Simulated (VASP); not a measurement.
# KCdF3 (Pm-3m) in VASP: further runs

The runs below take KCdF3 through relaxation of cell and atoms, with BLYP+D3(BJ), PBEsol+D3(BJ).

Everything below comes from runs of VASP 6.6.1. Logs are shortened: lines on timing, memory, paths and dates and some standing lists are left out, and cuts for length are marked.

### Step 1. The cell of the first run

It takes space group Pm-3m (No. 221, cubic). The conventional cell has a = 4.382 Å, b = 4.382 Å, c = 4.382 Å, α = 90.00°, β = 90.00°, γ = 90.00°. Within 4.1 Å of K (site symmetry m-3m) lie 12 F at 3.10 Å and 8 Cd at 3.80 Å. Within 2.9 Å of Cd (site symmetry m-3m) lie 6 F at 2.19 Å. F (site symmetry 4/mmm) has 2 Cd at 2.19 Å within 2.9 Å.

### Step 2. Relaxation of cell and atoms, BLYP+D3(BJ)

Contents of INCAR:

```
PREC = Accurate
ENCUT = 600
EDIFF = 1E-7
ISMEAR = 0
SIGMA = 0.01
LREAL = F
LASPH = T
NELM = 60
ALGO = Normal
ISIF = 3
LWAVE = F
LCHARG = F
GGA = B5
ALDAX = 1.0
AGGAX = 1.0
AGGAC = 1.0
ALDAC = 0.0
IVDW = 12
VDW_S6 = 1.0
VDW_S8 = 2.6996
VDW_A1 = 0.4298
VDW_A2 = 4.2359
IBRION = 2
NSW = 80
EDIFFG = -0.01
```

Contents of KPOINTS:

```
Automatic mesh
0
Gamma
  4 4 4
```

Contents of POSCAR:

```
KCdF3
1.0
    4.3820890000      0.0000000000      0.0000000000
    0.0000000000      4.3820890000      0.0000000000
    0.0000000000      0.0000000000      4.3820890000
K Cd F
1 1 3
Direct
    0.0000000000      0.0000000000      0.0000000000
    0.5000000000      0.5000000000      0.5000000000
    0.0000000000      0.5000000000      0.5000000000
    0.5000000000      0.0000000000      0.5000000000
    0.5000000000      0.5000000000      0.0000000000
```

Potentials or basis: VASP PAW PBE potentials, release 64 (K_sv, Cd, F).

The run is started by

```bash
cat potpaw_PBE.64/K_sv/POTCAR potpaw_PBE.64/Cd/POTCAR potpaw_PBE.64/F/POTCAR > POTCAR
mpirun -np 1 vasp_std > vasp.out
```

OUTCAR:

```text
PREC = Accurate
   ENCUT = 600
   EDIFF = 1E-7
   ISMEAR = 0
   LREAL = F
   LASPH = T
   NELM = 60
   ISIF = 3
   GGA = B5
   IVDW = 12
   IBRION = 2
   NSW = 80
   EDIFFG = -0.01
 IVDW          = 12

 ion  position               nearest neighbor table
   1  0.000  0.000  0.000-   2 3.80   2 3.80   2 3.80   2 3.80   2 3.80   2 3.80   2 3.80   2 3.80

   2  0.500  0.500  0.500-   3 2.19   4 2.19   5 2.19   5 2.19   4 2.19   3 2.19   1 3.80   1 3.80
                             1 3.80   1 3.80   1 3.80   1 3.80   1 3.80   1 3.80
   3  0.000  0.500  0.500-   2 2.19   2 2.19
   4  0.500  0.000  0.500-   2 2.19   2 2.19
   5  0.500  0.500  0.000-   2 2.19   2 2.19

  LATTYP: Found a simple cubic cell.
 ALAT       =     4.3820890000

  Lattice vectors:

 A1 = (   4.3820890000,   0.0000000000,   0.0000000000)
 A2 = (   0.0000000000,   4.3820890000,   0.0000000000)
 A3 = (   0.0000000000,   0.0000000000,   4.3820890000)

Analysis of symmetry for initial positions (statically):
=====================================================================
 Subroutine PRICEL returns:
 Original cell was already a primitive cell.

 Routine SETGRP: Setting up the symmetry group for a
 simple cubic supercell.

 Subroutine GETGRP returns: Found 48 space group operations
 (whereof 48 operations were pure point group operations)
 out of a pool of 48 trial point group operations.

The static configuration has the point symmetry O_h .

Analysis of symmetry for dynamics (positions and initial velocities):
=====================================================================
 Subroutine PRICEL returns:
 Original cell was already a primitive cell.

 Routine SETGRP: Setting up the symmetry group for a
 simple cubic supercell.

 Subroutine GETGRP returns: Found 48 space group operations
 (whereof 48 operations were pure point group operations)
 out of a pool of 48 trial point group operations.

The dynamic configuration has the point symmetry O_h .

 Subroutine INISYM returns: Found 48 space group operations
 (whereof 48 operations are pure point group operations),
[... 150 lines left out ...]
  in kB      26.32646    26.32646    26.32646    -0.00000     0.00000    -0.00000
  external pressure =       26.33 kB  Pullay stress =        0.00 kB

 VOLUME and BASIS-vectors are now :
 -----------------------------------------------------------------------------
  energy-cutoff  :      600.00
  volume of cell :       84.15
      direct lattice vectors                 reciprocal lattice vectors
     4.382089000  0.000000000  0.000000000     0.228201664  0.000000000  0.000000000
     0.000000000  4.382089000  0.000000000     0.000000000  0.228201664  0.000000000
     0.000000000  0.000000000  4.382089000     0.000000000  0.000000000  0.228201664

 POSITION                                       TOTAL-FORCE (eV/Angst)
 -----------------------------------------------------------------------------------
      0.00000      0.00000      0.00000         0.000000      0.000000      0.000000
      2.19104      2.19104      2.19104         0.000000      0.000000      0.000000
      0.00000      2.19104      2.19104         0.000000      0.000000      0.000000
      2.19104      0.00000      2.19104         0.000000      0.000000      0.000000
      2.19104      2.19104      0.00000         0.000000      0.000000      0.000000
 -----------------------------------------------------------------------------------
    total drift:                                0.000000      0.000000      0.000000

  FREE ENERGIE OF THE ION-ELECTRON SYSTEM (eV)
  ---------------------------------------------------
  free  energy   TOTEN  =       -20.1756827489 eV

  energy  without entropy=      -20.1756827489  energy(sigma->0) =      -20.17568275

--------------------------------------- Ionic step        2  -------------------------------------------

 number of electron      41.9999985 magnetization

 Free energy of the ion-electron system (eV)
  ---------------------------------------------------
  ext. energy  EPLUGINS =         0.00000000
  ---------------------------------------------------
  free energy    TOTEN  =       -18.60095267 eV

  energy without entropy =      -18.60095267  energy(sigma->0) =      -18.60095267

 E-fermi :  -1.5320     XC(G=0):  -8.6151

 val. band max:       -1.6133338729   @ k =   0.5000   0.5000   0.5000
 cond. band min:       1.4873919589   @ k =   0.0000   0.0000   0.0000
 fundamental gap:      3.1007258319
 Fermi energy:        -1.5320108955

 k-point     1 :       0.0000    0.0000    0.0000
  band No.  band energies     occupation
      1     -29.1384      2.00000
      2     -22.2047      2.00000
      3     -21.9285      2.00000
      4     -21.9285      2.00000
      5     -12.6724      2.00000
      6     -12.6724      2.00000
[... 269 lines left out ...]
     24       6.2070      0.00000
     25       7.0097      0.00000

------------------------ aborting loop because EDIFF is reached ----------------------------------------

 Edisp (eV)   -1.60235

 E8    (eV) :    -1.1637

  FORCE on cell =-STRESS in cart. coord.  units (eV):
  Direction    XX          YY          ZZ          XY          YZ          ZX
  --------------------------------------------------------------------------------------
  -------------------------------------------------------------------------------------
  Total       0.01265     0.01265     0.01265     0.00000     0.00000    -0.00000
  in kB       0.23147     0.23147     0.23147     0.00000     0.00000    -0.00000
  external pressure =        0.23 kB  Pullay stress =        0.00 kB

 VOLUME and BASIS-vectors are now :
 -----------------------------------------------------------------------------
  energy-cutoff  :      600.00
  volume of cell :       87.56
      direct lattice vectors                 reciprocal lattice vectors
     4.440550219 -0.000000000 -0.000000000     0.225197318  0.000000000 -0.000000000
    -0.000000000  4.440550219 -0.000000000     0.000000000  0.225197318 -0.000000000
     0.000000000  0.000000000  4.440550219     0.000000000  0.000000000  0.225197318

 POSITION                                       TOTAL-FORCE (eV/Angst)
 -----------------------------------------------------------------------------------
      0.00000      0.00000      0.00000        -0.000000     -0.000000      0.000000
      2.22028      2.22028      2.22028         0.000000      0.000000      0.000000
      0.00000      2.22028      2.22028        -0.000000      0.000000      0.000000
      2.22028      0.00000      2.22028         0.000000      0.000000      0.000000
      2.22028      2.22028     -0.00000        -0.000000     -0.000000      0.000000
 -----------------------------------------------------------------------------------
    total drift:                                0.000000      0.000000      0.000000

  FREE ENERGIE OF THE ION-ELECTRON SYSTEM (eV)
  ---------------------------------------------------
  free  energy   TOTEN  =       -20.2033068204 eV

  energy  without entropy=      -20.2033068204  energy(sigma->0) =      -20.20330682

 reached required accuracy - stopping structural energy minimisation
```

It took 61 s on 1 thread of Intel Xeon Platinum 8559C (Emerald Rapids), shared host; peak memory 0.23 GiB.

What came out:

```
Free energy                            : -20.2033 eV
Relaxed volume                         : 17.51 Å³/atom
Relaxed cell                           : a = 4.441 Å, b = 4.441 Å, c = 4.441 Å, α = 90.00°, β = 90.00°, γ = 90.00°
Space group after relaxing (to 0.05 Å) : Pm-3m (No. 221)
Energy gained by relaxing              : 5.5 meV/atom
Ionic steps                            : 2
Pressure after relaxing                : 0.0 GPa
Band gap on the k mesh                 : 3.10 eV, indirect (least direct gap 4.66 eV)
Dispersion energy per atom             : -0.320 eV
```

The path:
```csv
step,energy change (eV),largest force (eV/Å),pressure (GPa),volume (Å³)
1,0.0000,0.0000,2.63,84.15
2,-0.0276,0.0000,0.02,87.56
```

Final structure:
```cif
data_structure
_symmetry_space_group_name_H-M 'P 1'
_symmetry_Int_Tables_number 1
_cell_length_a 4.4406
_cell_length_b 4.4406
_cell_length_c 4.4406
_cell_angle_alpha 90.000
_cell_angle_beta 90.000
_cell_angle_gamma 90.000
_cell_volume 87.56
loop_
_atom_site_label
_atom_site_type_symbol
_atom_site_fract_x
_atom_site_fract_y
_atom_site_fract_z
_atom_site_occupancy
K1 K 0.00000 0.00000 0.00000 1
Cd1 Cd 0.50000 0.50000 0.50000 1
F1 F 0.00000 0.50000 0.50000 1
F2 F 0.50000 0.00000 0.50000 1
F3 F 0.50000 0.50000 0.00000 1
```

Levels at points of the mesh, in eV from the valence-band top:
```tsv
k point	band 19	band 20	band 21	band 22	band 23	band 24
(0.00, 0.00, 0.00)	-1.56	-1.56	-1.56	3.10	8.38	8.38
(0.50, 0.00, 0.00)	-1.62	-1.46	-1.46	5.51	6.97	9.06
(0.50, 0.50, 0.00)	-1.51	-1.25	0.00	6.85	8.68	8.68
(0.50, 0.50, 0.50)	-1.24	0.00	0.00	7.82	7.82	7.82
```

Caveat: the PAW data sets were made with another functional, which shifts forces and pressure a little. A k mesh can miss the band edges.

### Step 3. Relaxation of cell and atoms, PBEsol+D3(BJ)

Contents of INCAR:

```
SYSTEM = KCdF3
  PREC = Accurate
  ENCUT = 600
  EDIFF = 1E-7
  ISMEAR = 0
  SIGMA = 0.01
  LREAL = .FALSE.
  LASPH = .TRUE.
  NELM = 60
  ALGO = Normal
  ISIF = 3
  LWAVE = .FALSE.
  LCHARG = .FALSE.
  GGA = PS
  IVDW = 12
  IBRION = 2
  NSW = 80
  EDIFFG = -0.01
```

Contents of KPOINTS:

```
Automatic mesh
0
G
  4 4 4
  0 0 0
```

POSCAR is that of step 2.

Potentials or basis: VASP PAW PBE potentials, release 64 (K_sv, Cd, F).

The run is started by

```bash
cat potpaw_PBE.64/K_sv/POTCAR potpaw_PBE.64/Cd/POTCAR potpaw_PBE.64/F/POTCAR > POTCAR
mpirun -np 1 vasp_std > vasp.out
```

Wall time 32 s (1 thread of Intel Xeon Platinum 8559C (Emerald Rapids), shared host); peak memory 0.23 GiB.

The run converged. Its results:

* Free energy: -20.8184 eV
* Relaxed volume: 16.65 Å³/atom
* Relaxed cell: a = 4.366 Å, b = 4.366 Å, c = 4.366 Å, α = 90.00°, β = 90.00°, γ = 90.00°
* Space group after relaxing (to 0.05 Å): Pm-3m (No. 221)
* Energy gained by relaxing: 0.4 meV/atom
* Ionic steps: 2
* Pressure after relaxing: 0.0 GPa
* Band gap on the k mesh: 2.94 eV, indirect (least direct gap 4.78 eV)
* Dispersion energy per atom: -0.132 eV

The path:
```csv
step,energy change (eV),largest force (eV/Å),pressure (GPa),volume (Å³)
1,0.0000,0.0000,-0.71,84.15
2,-0.0020,0.0000,-0.01,83.25
```

Final structure:
```xyz
5
Lattice="4.3664 0.0000 0.0000 0.0000 4.3664 0.0000 0.0000 0.0000 4.3664" Properties=species:S:1:pos:R:3 pbc="T T T"
K     0.0000    0.0000    0.0000
Cd    2.1832    2.1832    2.1832
F     0.0000    2.1832    2.1832
F     2.1832    0.0000    2.1832
F     2.1832    2.1832    0.0000
```

Levels at points of the mesh, in eV from the valence-band top:
```tsv
k point	band 19	band 20	band 21	band 22	band 23	band 24
(0.00, 0.00, 0.00)	-1.85	-1.85	-1.85	2.94	8.13	8.13
(0.50, 0.00, 0.00)	-1.77	-1.70	-1.70	5.53	6.84	8.87
(0.50, 0.50, 0.00)	-1.75	-1.50	0.00	6.91	8.56	8.56
(0.50, 0.50, 0.50)	-1.49	0.00	0.00	7.60	7.60	7.60
```

Caveat: the PAW data sets were made with another functional, which shifts forces and pressure a little.
